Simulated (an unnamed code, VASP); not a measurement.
**TeWSe: VASP beside the unnamed code**

Wanted: the spread between two codes on one cell, functional and k mesh. Of the first pair: The structure shown is the start of the unnamed-code relaxation below; VASP solves that cell, so the two are compared at the walk's first step.

Program: the unnamed code. Level of theory: plane waves, with VASP 6.6.1 beside it; PBE. Results are calculated unless marked as measured.

### 1. Starting point

The cell holds 3 atoms: 1 W, 1 Te and 1 Se. Its edges and angles: a = 3.429 Å, b = 3.429 Å, c = 30.708 Å, α = 90.0°, β = 90.0°, γ = 120.0°. As first built, before any earlier steps moved the atoms or strained the cell (in the runner's words): the Te of the upper face replaced by Se in a single layer of Te2W. Vacuum lies along c. The height across the vacuum is the one that the program set for its solve, not the one typed.

### 2. The unnamed code: relaxation, PBE

The unnamed code runs on its default PAW (the set named soft_2) files.

The two programs are compared at the cell with which this relaxation starts, whose forces are those of its first step.

Input file input.yaml:

```yaml
crystal:
  lattice:
    - [3.42890191, 0.0, 0.0]
    - [-1.71445096, 2.96951616, 0.0]
    - [0.0, 0.0, 19.58657358]
  atoms:
    - { symbol: W, position: [0.66666667, 0.33333333, 0.5] }
    - { symbol: Te, position: [0.0, 0.0, 0.41182941] }
    - { symbol: Se, position: [0.0, 0.0, 0.58817059] }
  periodic: [true, true, false]
kpoints:
  mp_grid: { grid: [9, 9, 1] }
scf:
  occupations: { method: fermi_dirac, width: 0.05 }
hamiltonian:
  xc: pbe
  pseudopotentials: { kind: paw }
output:
  forces: true
  stress: true
relax:
  f_tol: 0.02
  max_steps: 50
  cell: {}
```

On the command line:

```
$ dft run input.yaml --threads 4 --pin off --max-ram 8192MiB --backend cpu --events-out ev --progress --plain --runs-dir out
```

Numbers of over 12 decimals in the logs are rounded to 6 here.

The program printed:

```text
Warning: crystal.periodic: the lattice vector that does not repeat stood 0.000° off the slab's normal, 19.587 Å along it as the deck builds it. The run solves the slab on a vector along the normal, 30.708 Å long, with every atom where it was (on the deck's vector they left 16.13 Å outside them, and the widest stretch free of ions among them is 1.73 Å). A fractional position that the run reports is one of the run's ce [...]
crystal.periodic: the lattice vector that does not repeat stood 0.000° off the slab's normal, 19.587 Å along it as the deck builds it. The run solves the slab on a vector along the normal, 30.708 Å long, with every atom where it was (on the deck's vector they left 16.13 Å outside them, and the widest stretch free of ions among them is 1.73 Å). A fractional position that the run reports is one of the run's cell, which [...]
Engine: dft, x86_64-unknown-linux-gnu
Pseudopotentials: kind: paw
Pseudopotential: W, paw, valence charge 14, recommended cutoff 420 eV (normal), W.paw
Pseudopotential: Te, paw, valence charge 16, recommended cutoff 420 eV (normal), Te.paw
Pseudopotential: Se, paw, valence charge 16, recommended cutoff 420 eV (normal), Se.paw
Functional definition: PBE
  parameter kappa = 0.804
  parameter beta = 0.066725
  exchange = pbe_x(kappa = kappa, mu = beta*pi^2/3)
  correlation = pbe_c(beta = beta)
Crystal: 3 atoms, lattice volume = 312.673 Å³
Basis set: ecut = 420 eV, 6091 PW (Γ), exchange–correlation on 48×48×432 points (8 copies of the dense FFT grid, shifted against one another)
Bands: 28, of which v1, the nominal top of the filled ones, is band 23 counted from 1 (22 counted from 0)
Symmetry: 6 space group operations
Space group: P3m1 (ITA 156), of the structure as read, at distance tolerance 6.8e-5 Å
k-points: 12 of 81 (time reversal used)
Non-local potential: W, projectors of the file, l = 0: 3, l = 1: 2, l = 2: 2, l = 3: 1
Non-local potential: Te, projectors of the file, l = 0: 2, l = 1: 2, l = 2: 2, l = 3: 2
Non-local potential: Se, projectors of the file, l = 0: 2, l = 1: 2, l = 2: 3, l = 3: 1
PAW form: soft (Blöchl's): semilocal exchange-correlation on the pseudo side does not see the compensation charge
PAW one-centre angular grid: W, 590 points (default); XC on 64 Gauss nodes
PAW one-centre angular grid: Te, 590 points (default); XC on 64 Gauss nodes
PAW one-centre angular grid: Se, 590 points (default); XC on 64 Gauss nodes
Initial density: superposition of atomic densities (neutral atoms: chi_scale 0, normalization atom), corrected by the library's trained network
Initial wavefunctions: pseudopotential atomic-orbital guess
Functional: x = pbe(κ = 0.804, μ = 0.219515), c = pbe(β = 0.066725)
SCF iter   1: F=—  HF=-22834.484368 eV  |F-HF|=—  |Δ(HF+E_count)|=         —  Δρ=2.23e-3  dr2=1.42e-2  ethr=1.77e-3  ⟨swp⟩=15.8  Hψ=2449  notcnv=0
[...]
preconditioner: auto → Resta (q_TF=auto, 1.979 Å⁻¹)  ε∞=2.2  [insulator: Δε(μ)=1.307 eV  Ē_g=8.009 eV  σ=0.050 eV  W_gap=1.00  n_scr=18 (ndim 8)  ℏωp=8.9 eV  f_vac=0.758  D(μ)=0.00/eV (n_scr^D=0)  ε∞_Penn≈2.2  vacuum switching on, ρ_ref=4.7e-3 e/Å³]
SCF iter   2: F=—  HF=-22834.705711 eV  |F-HF|=—  |Δ(HF+E_count)|=   2.65e-4  Δρ=6.54e-4  dr2=4.14e-3  ethr=1.03e-5  ⟨swp⟩=2.9  Hψ=525  notcnv=0
SCF iter   3: F=—  HF=-22834.705212 eV  |F-HF|=—  |Δ(HF+E_count)|=   4.99e-4  Δρ=3.58e-4  dr2=4.47e-4  ethr=9.00e-6  ⟨swp⟩=3.0  Hψ=535  notcnv=0
SCF iter   4: F=—  HF=-22834.705145 eV  |F-HF|=—  |Δ(HF+E_count)|=   6.71e-5  Δρ=9.40e-5  dr2=4.74e-5  ethr=9.71e-7  ⟨swp⟩=3.1  Hψ=525  notcnv=0
SCF iter   5: F=—  HF=-22834.705147 eV  |F-HF|=—  |Δ(HF+E_count)|=   2.32e-6  Δρ=5.31e-5  dr2=9.52e-5  ethr=1.03e-7  ⟨swp⟩=4.1  Hψ=667  notcnv=0
SCF iter   6: F=—  HF=-22834.705140 eV  |F-HF|=—  |Δ(HF+E_count)|=   7.08e-6  Δρ=1.51e-5  dr2=1.87e-6  ethr=1.03e-7  ⟨swp⟩=2.1  Hψ=418  notcnv=0
SCF iter   7: F=-22834.705140 eV  HF=-22834.705140 eV  |F-HF|=3.86e-9  |Δ(HF+E_count)|=   3.12e-8  Δρ=3.25e-6  dr2=7.85e-8  ethr=6.52e-10  ⟨swp⟩=5.2  Hψ=1818  notcnv=0
SCF 4 converged in 7 iterations: F = -22834.705140 eV  dr2 = 7.85e-8
relax step   4: F+E_penalty+E_count = -22834.70514011 eV  Δ(F+E_penalty+E_count) = -1.228e-2 eV  max|allowed force component| = 1.513e-1 eV/Å  Δτ_max = 0.0321 Å  P = -0.297 N/m  Ω = 315.906 Å³  energy of the carried Pulay correction = -1.399e-4 eV  fix = [c, alpha, beta]  reactions: c -0.000 N/m  (7 SCF iters, dr2 threshold 3.00e-7 eV, accepted)
[...]
relax step   5: F+E_penalty+E_count = -22834.70620239 eV  Δ(F+E_penalty+E_count) = -1.062e-3 eV  max|allowed force component| = 5.131e-2 eV/Å  Δτ_max = 0.0087 Å  P = +0.074 N/m  Ω = 313.740 Å³  energy of the carried Pulay correction = -4.634e-5 eV  fix = [c, alpha, beta]  reactions: c +0.000 N/m  (7 SCF iters, dr2 threshold 3.00e-7 eV, accepted)
[...]
relax step   6: F+E_penalty+E_count = -22834.70627734 eV  Δ(F+E_penalty+E_count) = -7.495e-5 eV  max|allowed force component| = 3.480e-4 eV/Å  Δτ_max = 0.0020 Å  P = -0.002 N/m  Ω = 314.190 Å³  energy of the carried Pulay correction = -6.583e-5 eV  fix = [c, alpha, beta]  reactions: c -0.000 N/m  (5 SCF iters, dr2 threshold 1.65e-7 eV, accepted)
[...]
relax step   7: F+E_penalty+E_count = -22834.70634203 eV  Δ(F+E_penalty+E_count) = -6.469e-5 eV  max|allowed force component| = 3.770e-4 eV/Å  Δτ_max = 0.0000 Å  P = -0.003 N/m  Ω = 314.190 Å³  fix = [c, alpha, beta]  reactions: c -0.000 N/m  stress off target by 2.60e-3 N/m on what of the cell is left free  SCF on the basis re-selected at this cell (its energy is not comparable with the rows above)  (8 SCF iters)
basis re-selected at this cell: Δ(F+E_penalty+E_count) = -6.469e-5 eV, ΔP = -0.000 N/m vs the last step (what re-selecting the basis moved, of the pressure what is left beyond the Pulay correction that the steps carried, after the strain that the cell walked since its last selection, with what the two solves' SCF thresholds leave and, on support functions, any second-order correction that the steps lacked; it is no m [...]
SCF converged after 8 iterations
Free energy (F): -22834.706342 eV
Harris-Foulkes:  -22834.706342 eV  (|F-HF|=7.47e-9)
Internal energy: -22834.706342 eV  (E = F + TS)
E sigma→0 (E₀):  -22834.706342 eV
Entropy (-TS):   -0.000000 eV (-0.000 meV/atom)
Fermi energy:    -4.254352 eV
--- Per-component energies (eV) ---
  E_band       = -1530.936529
  E_kinetic    = 749.585986
  E_local      = -114652.139777  (includes V_loc(G=0)·N_el)
  E_nonlocal   = -903.949688
  E_hartree    = 57002.146784
  E_xc         = -495.329898
  E_vxc        = -441.036060  (∫ρ·V_xc dr)
  E_paw        = -15137.142053  (= ΣΔE_a)
  E_vpaw       = -287.689938  (= ΣTr[D̂ρ^β])
  E_aug_tail   = -0.000832  (compensation charges beyond the density's cutoff)
  E_ewald      = 50602.123136
  E_smearing   = -0.000000  (= −TS)
  E_closure    = 0.000000  (closes the sum)
  Σ components = -22834.706342   (vs F -22834.706342, Δ=0.00e0)
--- Forces (eV/Å), atoms counted from 1 ---
  atom   1  W     -0.00000000     0.00000000     0.00006868
  atom   2  Te     0.00000000    -0.00000000     0.00030818
  atom   3  Se     0.00000000    -0.00000000    -0.00037708
  max |Σ_I F_I| component: 2.28e-7 eV/Å
--- 2D stress c σ (N/m, compression-positive) ---
       -0.002603       0.000000       0.000000
        0.000000      -0.002603       0.000000
        0.000000       0.000000      -0.000000
  P = ½ c Tr σ = -0.0026 N/m
--- Relaxed structure (6 steps of the walk, 5 accepted, 1 SCFs on fresh bases) ---
  F+E_penalty+E_count = -22834.70634203 eV   max|allowed force component| = 3.770e-4 eV/Å   (the final SCF, on the basis selected at the relaxed cell)
  cell:  # Å, volume = 314.1903 Å³
    - [3.437213, 2.8937482961989514e-9, 0]
    - [-1.718607, 2.976714, 0]
    - [0, 0, 30.707839]
  atoms:
    - { symbol: W, position: [0.666667, 0.333333, 0.321621] }
    - { symbol: Te, position: [2.0559685587593044e-17, -6.167905696957429e-17, 0.260637] }
    - { symbol: Se, position: [2.0559685587593044e-17, -6.167905696957429e-17, 0.374497] }
```

Elapsed: 12 s, on 4 threads of AMD EPYC 9R14 (Zen 4), shared host; peak memory 0.69 GiB.

In the SCF lines HF is the Harris–Foulkes energy and dr2 the Hartree energy of the density residual, in eV; the loop may stop once dr2 is under the threshold and the program's other checks hold. Hψ counts applications of the Hamiltonian.

### 3. VASP: single point, PBE, start cell, pair 1

The same cell, functional, mesh and smearing now go to VASP, with its own data sets.

Lines of VASP's logs that name or quote its potential files are left out.

Input file INCAR:

```
SYSTEM = TeWSe
PREC = Accurate
ENCUT = 520
EDIFF = 1E-06
NELM = 120
ISMEAR = -1
SIGMA = 0.05
LREAL = .FALSE.
ALGO = Normal
GGA = PE
NBANDS = 15
LASPH = .TRUE.
LORBIT = 11
LWAVE = .FALSE.
LCHARG = .FALSE.
ISIF = 2
LDIPOL = .TRUE.
IDIPOL = 3
DIPOL = 0.5 0.5 0.319
LVHAR = .TRUE.
GGA_COMPAT = .FALSE.
EFERMI = MIDGAP
NELMDL = -8
```

Input file POSCAR:

```
TeWSe
1.0
    3.4289020000      0.0000000000      0.0000000000
   -1.7144510000      2.9695160000      0.0000000000
    0.0000000000      0.0000000000     30.7078390000
W Te Se
1 1 1
Direct
    0.6666667228      0.3333334456      0.3189181433
    0.0000000000      0.0000000000      0.2626797346
    0.0000000000      0.0000000000      0.3751565520
```

Input file KPOINTS:

```
Automatic mesh
0
Gamma
9 9 1
0 0 0
```

Potentials, in the order of the species: W, Te and Se (PBE family, release 64).

On the command line:

```
$ mpirun -np 1 vasp_std
```

The program printed:

```text
[banner, memory and clock lines left out]
running    1 mpi-ranks, on    1 nodes
 distrk:  each k-point on    1 cores,    1 groups
 distr:  one band on    1 cores,    1 groups

 POSCAR found type information on POSCAR W TeSe
 POSCAR found :  3 types and       3 ions
 LDA part: xc-table for (Slater+PW92), standard interpolation
 POSCAR, INCAR and KPOINTS ok, starting setup
 FFT: planning ... GRIDC
 FFT: planning ... GRID_SOFT
 FFT: planning ... GRID
 WAVECAR not read
 entering main loop
       N       E                     dE             d eps       ncg     rms          rms(c)
DAV:   1     0.125514507979E+03    0.12551E+03   -0.52967E+03   360   0.822E+02
DAV:   2    -0.551616565242E+01   -0.13103E+03   -0.12317E+03   599   0.142E+02
DAV:   3    -0.207900904914E+02   -0.15274E+02   -0.15032E+02   516   0.614E+01
DAV:   4    -0.211608770580E+02   -0.37079E+00   -0.36905E+00   502   0.121E+01
DAV:   5    -0.211696016043E+02   -0.87245E-02   -0.87229E-02   536   0.175E+00
DAV:   6    -0.211697245931E+02   -0.12299E-03   -0.12299E-03   496   0.156E-01
DAV:   7    -0.211697262267E+02   -0.16336E-05   -0.16337E-05   572   0.213E-02
DAV:   8    -0.211697262573E+02   -0.30601E-07   -0.30326E-07   408   0.209E-03    0.204E+01
DAV:   9    -0.205105312186E+02    0.65920E+00   -0.19605E+00   546   0.100E+01    0.893E+00
DAV:  10    -0.204206228953E+02    0.89908E-01   -0.14445E+00   444   0.853E+00    0.477E+00
DAV:  11    -0.202860997211E+02    0.13452E+00   -0.20408E-01   458   0.402E+00    0.772E-01
DAV:  12    -0.202856470895E+02    0.45263E-03   -0.52067E-02   500   0.140E+00    0.344E-01
DAV:  13    -0.202846642711E+02    0.98282E-03   -0.26791E-03   486   0.400E-01    0.230E-01
DAV:  14    -0.202839749455E+02    0.68933E-03   -0.11428E-03   458   0.209E-01    0.116E-01
[...]
DAV:  21    -0.202841608995E+02   -0.47717E-04   -0.20441E-06   354   0.747E-03    0.457E-03
DAV:  22    -0.202841704271E+02   -0.95276E-05   -0.35018E-07   419   0.368E-03    0.371E-03
DAV:  23    -0.202841787121E+02   -0.82851E-05   -0.28728E-07   320   0.221E-03    0.304E-03
DAV:  24    -0.202841824946E+02   -0.37825E-05   -0.13595E-07   355   0.135E-03    0.198E-03
DAV:  25    -0.202841846763E+02   -0.21817E-05   -0.47290E-08   341   0.877E-04    0.938E-04
DAV:  26    -0.202841861004E+02   -0.14240E-05   -0.24139E-08   341   0.518E-04    0.469E-04
DAV:  27    -0.202841874173E+02   -0.13170E-05   -0.27201E-08   355   0.714E-04    0.467E-04
DAV:  28    -0.202841880400E+02   -0.62269E-06   -0.91960E-09   362   0.428E-04
   1 F= -.20284188E+02 E0= -.20284188E+02  d E =-.199050E-06
```

[end of part 1 of 2]

[Lines on the potential files, build, host, timing and source positions are cut from VASP's logs without a mark.]

[Logs are printed without paths, hosts, clocks, repeated set-up lines and the standing remarks that a program may print on its own settings, such as how far it seeks lower states.]

[Hosts, paths, dates, database ids (printed as entryN), source tags and the programs' standing remarks are cut or masked in the printed files.]

[VASP runs that did not converge can be left out without a line of their own.]
